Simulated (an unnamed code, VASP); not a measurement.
# IrO2 in two plane-wave programs

Wanted: the spread between two codes on one cell, functional and k mesh.

Main program and level: unnamed code; plane waves, with VASP 6.6.1 beside it; zone-centre phonons at PBEsol with D3(BJ).

The database entry behind the starting cell is an old determination (1926), so it need not match the best structure at ambient conditions.

### 1. Starting point

The structure is tetragonal, space group P4_2/mnm (No. 136). Conventional cell: a = 4.465 Å, b = 4.465 Å, c = 3.158 Å, α = 90.00°, β = 90.00°, γ = 90.00°. Nearest to Ir lie 6 O at 1.95 to 1.99 Å. O has 3 Ir at 1.95 to 1.99 Å nearest. Farther neighbours and most contacts between anions are not listed.

### 2. VASP: zone-centre phonons, PBEsol with D3(BJ)

Second derivatives magnify differences that forces hide, and they need a tight electronic threshold.

Lines of VASP's logs that name or quote its potential files are left out.

INCAR reads:

```
SYSTEM = IrO2
PREC = Accurate
ENCUT = 520
EDIFF = 1E-08
NELM = 100
ISMEAR = 1
SIGMA = 0.15
LREAL = .FALSE.
ALGO = Normal
GGA = PS
IVDW = 12
NBANDS = 27
LASPH = .TRUE.
LORBIT = 11
LWAVE = .FALSE.
LCHARG = .FALSE.
KPAR = 8
IBRION = 6
NFREE = 2
POTIM = 0.015
NSW = 1
ISIF = 2
```

POSCAR reads:

```
IrO2
1.0
    4.4648693478      0.0000000000      0.0000000000
    0.0000000000      4.4648693478      0.0000000000
    0.0000000000      0.0000000000      3.1582896990
Ir O
2 4
Direct
    0.5000000000      0.5000000000      0.5000000000
    0.0000000000      0.0000000000      0.0000000000
    0.8089890646      0.1910109354      0.5000000000
    0.6910109354      0.6910109354      0.0000000000
    0.1910109354      0.8089890646      0.5000000000
    0.3089890646      0.3089890646      0.0000000000
```

KPOINTS reads:

```
Automatic mesh
0
Gamma
8 8 12
0 0 0
```

Potentials, in the order of the species: Ir and O (PBE family, release 64).

Command:

```bash
> mpirun -np 8 vasp_std
```

Numbers of over 12 decimals in the logs are rounded to 6 here.

The log of the run:

```text
[banner, memory and clock lines left out]
running    8 mpi-ranks, on    1 nodes
 distrk:  each k-point on    1 cores,    8 groups
 distr:  one band on    1 cores,    1 groups

 POSCAR found type information on POSCAR IrO
 POSCAR found :  2 types and       6 ions
|                                                                             |
|           W    W    AA    RRRRR   N    N  II  N    N   GGGG   !!!           |
|           W    W   A  A   R    R  NN   N  II  NN   N  G    G  !!!           |
|           W    W  A    A  R    R  N N  N  II  N N  N  G       !!!           |
|           W WW W  AAAAAA  RRRRR   N  N N  II  N  N N  G  GGG   !            |
|           WW  WW  A    A  R   R   N   NN  II  N   NN  G    G                |
|           W    W  A    A  R    R  N    N  II  N    N   GGGG   !!!           |
|                                                                             |
|     For optimal performance we recommend to set                             |
|       NCORE = 2 up to number-of-cores-per-socket                            |
|     NCORE specifies how many cores store one orbital (NPAR=cpu/NCORE).      |
|     This setting can greatly improve the performance of VASP for DFT.       |
|     The default, NCORE=1 might be grossly inefficient on modern             |
|     multi-core architectures or massively parallel machines. Do your        |
|     Unfortunately you need to use the default for GW and RPA                |
|     calculations (for HF NCORE is supported but not extensively tested      |
|     yet).                                                                   |
|                                                                             |

|                                                                             |
|               ----> ADVICE to this user running VASP <----                  |
|                                                                             |
|     You enforced a specific xc type in the INCAR file but a different       |
|     [... a line on the potential file left out ...]
|     I HOPE YOU KNOW WHAT YOU ARE DOING!                                     |
|                                                                             |

 LDA part: xc-table for (Slater+PW92), standard interpolation
 POSCAR, INCAR and KPOINTS ok, starting setup
 FFT: planning ... GRIDC
 FFT: planning ... GRID_SOFT
 FFT: planning ... GRID
 WAVECAR not read
 entering main loop
       N       E                     dE             d eps       ncg     rms          rms(c)
DAV:   1     0.463551803915E+03    0.46355E+03   -0.21557E+04  5670   0.156E+03
DAV:   2    -0.140228069169E+00   -0.46369E+03   -0.44740E+03  5790   0.444E+02
DAV:   3    -0.510085951830E+02   -0.50868E+02   -0.49157E+02  7728   0.151E+02
DAV:   4    -0.527962530364E+02   -0.17877E+01   -0.17731E+01  6682   0.275E+01
DAV:   5    -0.528379711539E+02   -0.41718E-01   -0.41673E-01  7387   0.442E+00    0.501E+01
DAV:   6    -0.462460787371E+02    0.65919E+01   -0.32837E+01  8444   0.562E+01    0.217E+01
DAV:   7    -0.456882417131E+02    0.55784E+00   -0.43505E+00  8528   0.264E+01    0.151E+01
DAV:   8    -0.455556382374E+02    0.13260E+00   -0.50524E-01  8670   0.852E+00    0.680E-01
DAV:   9    -0.455515156714E+02    0.41226E-02   -0.33255E-02  6020   0.131E+00    0.378E-01
DAV:  10    -0.455496295883E+02    0.18861E-02   -0.93587E-03  7168   0.103E+00    0.324E-01
DAV:  11    -0.455494900187E+02    0.13957E-03   -0.91843E-04  8144   0.259E-01    0.712E-02
DAV:  12    -0.455494833074E+02    0.67113E-05   -0.83637E-05  6488   0.717E-02    0.742E-03
DAV:  13    -0.455494831866E+02    0.12081E-06   -0.53168E-06  8568   0.257E-02    0.568E-03
DAV:  14    -0.455494828378E+02    0.34880E-06   -0.51825E-07  8688   0.928E-03    0.103E-03
DAV:  15    -0.455494827760E+02    0.61720E-07   -0.62631E-08  6509   0.178E-03    0.264E-04
DAV:  16    -0.455494827770E+02   -0.10059E-08   -0.22110E-09  3348   0.388E-04
   1 F= -.46819834E+02 E0= -.46820699E+02  d E =0.259514E-02
[... from here on, the cycles between the ionic steps are left out ...]
   2 F= -.46815359E+02 E0= -.46816221E+02  d E =0.258521E-02
   3 F= -.46815359E+02 E0= -.46816221E+02  d E =0.258521E-02
   4 F= -.46814949E+02 E0= -.46815803E+02  d E =0.256231E-02
   5 F= -.46814949E+02 E0= -.46815803E+02  d E =0.256229E-02
   6 F= -.46817620E+02 E0= -.46818466E+02  d E =0.253842E-02
   7 F= -.46817578E+02 E0= -.46818456E+02  d E =0.263272E-02
   8 F= -.46817117E+02 E0= -.46817971E+02  d E =0.256114E-02
 Finite differences progress:
  Degree of freedom:   4/  4
  Displacement:        1/  2
  Total:               7/  8
 bond charge predicted
       N       E                     dE             d eps       ncg     rms          rms(c)
DAV:   1    -0.455411353105E+02    0.56310E-02   -0.36296E+00 11988   0.129E+01    0.415E-01
DAV:   2    -0.455469441956E+02   -0.58089E-02   -0.61822E-02 15034   0.199E+00    0.284E-01
DAV:   3    -0.455467949537E+02    0.14924E-03   -0.10681E-03 15082   0.236E-01    0.141E-01
DAV:   4    -0.455467675843E+02    0.27369E-04   -0.25570E-04 15483   0.138E-01    0.242E-02
DAV:   5    -0.455467685094E+02   -0.92512E-06   -0.58866E-05 14767   0.624E-02    0.153E-02
DAV:   6    -0.455467675663E+02    0.94313E-06   -0.12890E-05 18195   0.299E-02    0.112E-02
DAV:   7    -0.455467662752E+02    0.12911E-05   -0.43377E-06 16699   0.186E-02    0.254E-03
DAV:   8    -0.455467662748E+02    0.40700E-09   -0.74283E-07 14329   0.669E-03    0.802E-04
DAV:   9    -0.455467662793E+02   -0.45488E-08   -0.31953E-08 11833   0.135E-03
   9 F= -.46817117E+02 E0= -.46817971E+02  d E =0.256116E-02
 Finite differences progress:
  Degree of freedom:   4/  4
  Displacement:        2/  2
  Total:               8/  8
```

From OUTCAR (step 2):

```text
ion  position               nearest neighbor table
   1  0.500  0.500  0.500-   3 1.95   5 1.95   4 1.99   6 1.99   4 1.99   6 1.99
   2  0.000  0.000  0.000-   4 1.95   6 1.95   5 1.99   3 1.99   3 1.99   5 1.99
   3  0.809  0.191  0.500-   1 1.95   2 1.99   2 1.99
   4  0.691  0.691  0.000-   2 1.95   1 1.99   1 1.99
   5  0.191  0.809  0.500-   1 1.95   2 1.99   2 1.99
   6  0.309  0.309  0.000-   2 1.95   1 1.99   1 1.99

  LATTYP: Found a simple tetragonal cell.
 ALAT       =     4.4648693478
 C/A-ratio  =     0.7073644161

 Subroutine GETGRP returns: Found 16 space group operations
 (whereof  8 operations were pure point group operations)

The static configuration has the point symmetry D_2h.
 The point group associated with its full space group is D_4h.

 Found    105 irreducible k-points:

   k-points           NKPTS =    105   k-points in BZ     NKDIM =    105   number of bands    NBANDS=     27

   dimension x,y,z NGX =    36 NGY =   36 NGZ =   24
   dimension x,y,z NGXF=    72 NGYF=   72 NGZF=   48

   ENCUT  =  520.0 eV  38.22 Ry    6.18 a.u.   8.30  8.30  5.87*2*pi/ulx,y,z

   NELECT =      42.0000    total number of electrons

 k-points in reciprocal lattice and weights: Automatic mesh
   0.00000000  0.00000000  0.00000000       0.001
   0.12500000  0.00000000  0.00000000       0.005
   0.25000000  0.00000000  0.00000000       0.005
   0.37500000  0.00000000  0.00000000       0.005
   0.50000000  0.00000000  0.00000000       0.003
   0.12500000  0.12500000  0.00000000       0.005
   0.25000000  0.12500000  0.00000000       0.010
   0.37500000  0.12500000  0.00000000       0.010
   0.50000000  0.12500000  0.00000000       0.005
[...]
-----------------------------------------------------------------------------------
    total drift:                               -0.000064      0.000064     -0.000146

  FREE ENERGIE OF THE ION-ELECTRON SYSTEM (eV)
  ---------------------------------------------------
  free  energy   TOTEN  =       -46.8171172443 eV

  energy  without entropy=      -46.8196784035  energy(sigma->0) =      -46.81797096

 Eigenvectors and eigenvalues of the dynamical matrix
 ----------------------------------------------------

   1 f  =   23.227219 THz   145.940920 2PiTHz  774.776623 cm-1    96.060015 meV
             X         Y         Z           dx          dy          dz
      2.232435  2.232435  1.579145     0.121067   -0.100588   -0.000000
      0.000000  0.000000  0.000000     0.157953   -0.142863   -0.000000
      3.612030  0.852839  1.579145    -0.478377    0.482120    0.000000
      3.085274  3.085274  0.000000    -0.005209   -0.060181   -0.000000
      0.852839  3.612030  1.579145    -0.478377    0.482120   -0.000000
      1.379596  1.379596  0.000000    -0.005209   -0.060181   -0.000000

   2 f  =   23.227219 THz   145.940920 2PiTHz  774.776623 cm-1    96.060015 meV
             X         Y         Z           dx          dy          dz
      2.232435  2.232435  1.579145     0.142863    0.157953   -0.000000
      0.000000  0.000000  0.000000     0.100588    0.121067    0.000000
      3.612030  0.852839  1.579145     0.060181   -0.005209    0.000000
      3.085274  3.085274  0.000000    -0.482120   -0.478377    0.000000
      0.852839  3.612030  1.579145     0.060181   -0.005209   -0.000000
      1.379596  1.379596  0.000000    -0.482120   -0.478377    0.000000

   3 f  =   23.109042 THz   145.198394 2PiTHz  770.834674 cm-1    95.571276 meV
             X         Y         Z           dx          dy          dz
      2.232435  2.232435  1.579145     0.000000    0.000000   -0.000000
      0.000000  0.000000  0.000000     0.000000    0.000000    0.000000
      3.612030  0.852839  1.579145    -0.353553    0.353553   -0.000000
      3.085274  3.085274  0.000000     0.353553    0.353553    0.000000
      0.852839  3.612030  1.579145     0.353553   -0.353553    0.000000
      1.379596  1.379596  0.000000    -0.353553   -0.353553    0.000000

   4 f  =   22.844044 THz   143.533361 2PiTHz  761.995283 cm-1    94.475332 meV
             X         Y         Z           dx          dy          dz
      2.232435  2.232435  1.579145     0.000000    0.000000    0.000000
      0.000000  0.000000  0.000000     0.000000    0.000000   -0.000000
      3.612030  0.852839  1.579145     0.353553   -0.353553   -0.000000
      3.085274  3.085274  0.000000     0.353553    0.353553    0.000000
      0.852839  3.612030  1.579145    -0.353553    0.353553    0.000000
      1.379596  1.379596  0.000000    -0.353553   -0.353553    0.000000

   5 f  =   21.850366 THz   137.289898 2PiTHz  728.849752 cm-1    90.365812 meV
             X         Y         Z           dx          dy          dz
      2.232435  2.232435  1.579145     0.000000    0.000000    0.127044
      0.000000  0.000000  0.000000     0.000000    0.000000   -0.127044
      3.612030  0.852839  1.579145     0.000000    0.000000    0.491864
      3.085274  3.085274  0.000000     0.000000    0.000000   -0.491864
      0.852839  3.612030  1.579145     0.000000   -0.000000    0.491864
      1.379596  1.379596  0.000000    -0.000000   -0.000000   -0.491864

   6 f  =   21.372624 THz   134.288157 2PiTHz  712.913998 cm-1    88.390031 meV
             X         Y         Z           dx          dy          dz
      2.232435  2.232435  1.579145    -0.000000    0.000000   -0.267170
      0.000000  0.000000  0.000000    -0.000000    0.000000   -0.267170
      3.612030  0.852839  1.579145    -0.000000    0.000000    0.462936
      3.085274  3.085274  0.000000    -0.000000    0.000000    0.462936
      0.852839  3.612030  1.579145     0.000000   -0.000000    0.462936
      1.379596  1.379596  0.000000     0.000000    0.000000    0.462936

   7 f  =   17.623190 THz   110.729769 2PiTHz  587.846344 cm-1    72.883625 meV
             X         Y         Z           dx          dy          dz
      2.232435  2.232435  1.579145    -0.000000   -0.000000    0.000000
      0.000000  0.000000  0.000000    -0.000000   -0.000000   -0.000000
      3.612030  0.852839  1.579145     0.000000   -0.000000    0.689107
      3.085274  3.085274  0.000000     0.000000    0.000000    0.158531
      0.852839  3.612030  1.579145    -0.000000   -0.000000   -0.689107
      1.379596  1.379596  0.000000    -0.000000    0.000000   -0.158531

   8 f  =   17.623190 THz   110.729769 2PiTHz  587.846344 cm-1    72.883625 meV
             X         Y         Z           dx          dy          dz
      2.232435  2.232435  1.579145    -0.000000   -0.000000   -0.000000
      0.000000  0.000000  0.000000    -0.000000   -0.000000   -0.000000
      3.612030  0.852839  1.579145     0.000000   -0.000000    0.158531
      3.085274  3.085274  0.000000     0.000000    0.000000   -0.689107
      0.852839  3.612030  1.579145    -0.000000   -0.000000   -0.158531
      1.379596  1.379596  0.000000    -0.000000   -0.000000    0.689107

   9 f  =   11.035998 THz    69.341223 2PiTHz  368.121281 cm-1    45.641201 meV
             X         Y         Z           dx          dy          dz
      2.232435  2.232435  1.579145    -0.000000    0.000000   -0.000000
      0.000000  0.000000  0.000000    -0.000000   -0.000000    0.000000
      3.612030  0.852839  1.579145     0.353553    0.353553   -0.000000
      3.085274  3.085274  0.000000     0.353553   -0.353553   -0.000000
      0.852839  3.612030  1.579145    -0.353553   -0.353553    0.000000
      1.379596  1.379596  0.000000    -0.353553    0.353553    0.000000

  10 f  =   10.977263 THz    68.972175 2PiTHz  366.162067 cm-1    45.398290 meV
             X         Y         Z           dx          dy          dz
      2.232435  2.232435  1.579145    -0.148320    0.205640   -0.000000
      0.000000  0.000000  0.000000     0.097304    0.172503    0.000000
      3.612030  0.852839  1.579145    -0.291732   -0.282209   -0.000000
      3.085274  3.085274  0.000000     0.380106   -0.372847    0.000000
      0.852839  3.612030  1.579145    -0.291732   -0.282209    0.000000
      1.379596  1.379596  0.000000     0.380106   -0.372847   -0.000000

  11 f  =   10.977263 THz    68.972175 2PiTHz  366.162067 cm-1    45.398290 meV
             X         Y         Z           dx          dy          dz
      2.232435  2.232435  1.579145     0.172503   -0.097304   -0.000000
      0.000000  0.000000  0.000000     0.205640    0.148320    0.000000
      3.612030  0.852839  1.579145    -0.372847   -0.380106    0.000000
      3.085274  3.085274  0.000000    -0.282209    0.291732    0.000000
      0.852839  3.612030  1.579145    -0.372847   -0.380106    0.000000
      1.379596  1.379596  0.000000    -0.282209    0.291732    0.000000

  12 f  =    7.238105 THz    45.478353 2PiTHz  241.437182 cm-1    29.934382 meV
             X         Y         Z           dx          dy          dz
      2.232435  2.232435  1.579145     0.257208   -0.625343   -0.000000
      0.000000  0.000000  0.000000    -0.305789    0.646843   -0.000000
      3.612030  0.852839  1.579145     0.011687    0.049907   -0.000000
      3.085274  3.085274  0.000000     0.072309   -0.087079    0.000000
      0.852839  3.612030  1.579145     0.011687    0.049907    0.000000
      1.379596  1.379596  0.000000     0.072309   -0.087079   -0.000000

  13 f  =    7.238105 THz    45.478353 2PiTHz  241.437182 cm-1    29.934382 meV
             X         Y         Z           dx          dy          dz
      2.232435  2.232435  1.579145     0.646843    0.305789   -0.000000
      0.000000  0.000000  0.000000    -0.625343   -0.257208    0.000000
      3.612030  0.852839  1.579145    -0.087079   -0.072309   -0.000000
      3.085274  3.085274  0.000000     0.049907   -0.011687   -0.000000
      0.852839  3.612030  1.579145    -0.087079   -0.072309    0.000000
      1.379596  1.379596  0.000000     0.049907   -0.011687   -0.000000
    [... 42 further lines ...]
      3.085274  3.085274  0.000000    -0.173797   -0.073983   -0.000000
      0.852839  3.612030  1.579145    -0.173835   -0.074072   -0.000000
      1.379596  1.379596  0.000000    -0.173797   -0.073983   -0.000000

 ELASTIC MODULI CONTR FROM IONIC RELAXATION (kBar)
 Direction    XX          YY          ZZ          XY          YZ          ZX
 --------------------------------------------------------------------------------
 XX        -216.1575    -82.6365    391.7022      0.0000      0.0000      0.0000
 YY         -82.6365   -216.1575    391.7022     -0.0000     -0.0000      0.0000
 ZZ         391.7022    391.7022  -1026.9992     -0.0000      0.0000     -0.0000
 XY           0.0000      0.0000     -0.0000    -55.3760      0.0000     -0.0000
 YZ           0.0000     -0.0000      0.0000      0.0000   -735.3584      0.0000
 ZX           0.0000      0.0000     -0.0000     -0.0000      0.0000   -735.3975
 --------------------------------------------------------------------------------

 total charge
# of ion       s       p       d       tot
------------------------------------------
    1        0.638   0.861   6.911   8.410
    2        0.638   0.861   6.911   8.410
    3        1.548   3.450   0.000   4.998
    4        1.548   3.450   0.000   4.998
    5        1.548   3.450   0.000   4.998
    6        1.548   3.450   0.000   4.998
--------------------------------------------------
tot          7.468  15.522  13.822  36.812
```

This run has no spin polarisation, although Ir can carry a moment. The last energy, forces, stress and levels in OUTCAR belong to the last displaced cell, not to the cell of POSCAR.

(Part 1 of 2 ends here.)

[Lines on the potential files, build, host, timing and source positions are cut from VASP's logs without a mark.]

[Logs are printed without paths, hosts, clocks, repeated set-up lines and the standing remarks that a program may print on its own settings, such as how far it seeks lower states.]

[Hosts, paths, dates, database ids (printed as entryN), source tags and the programs' standing remarks are cut or masked in the printed files.]
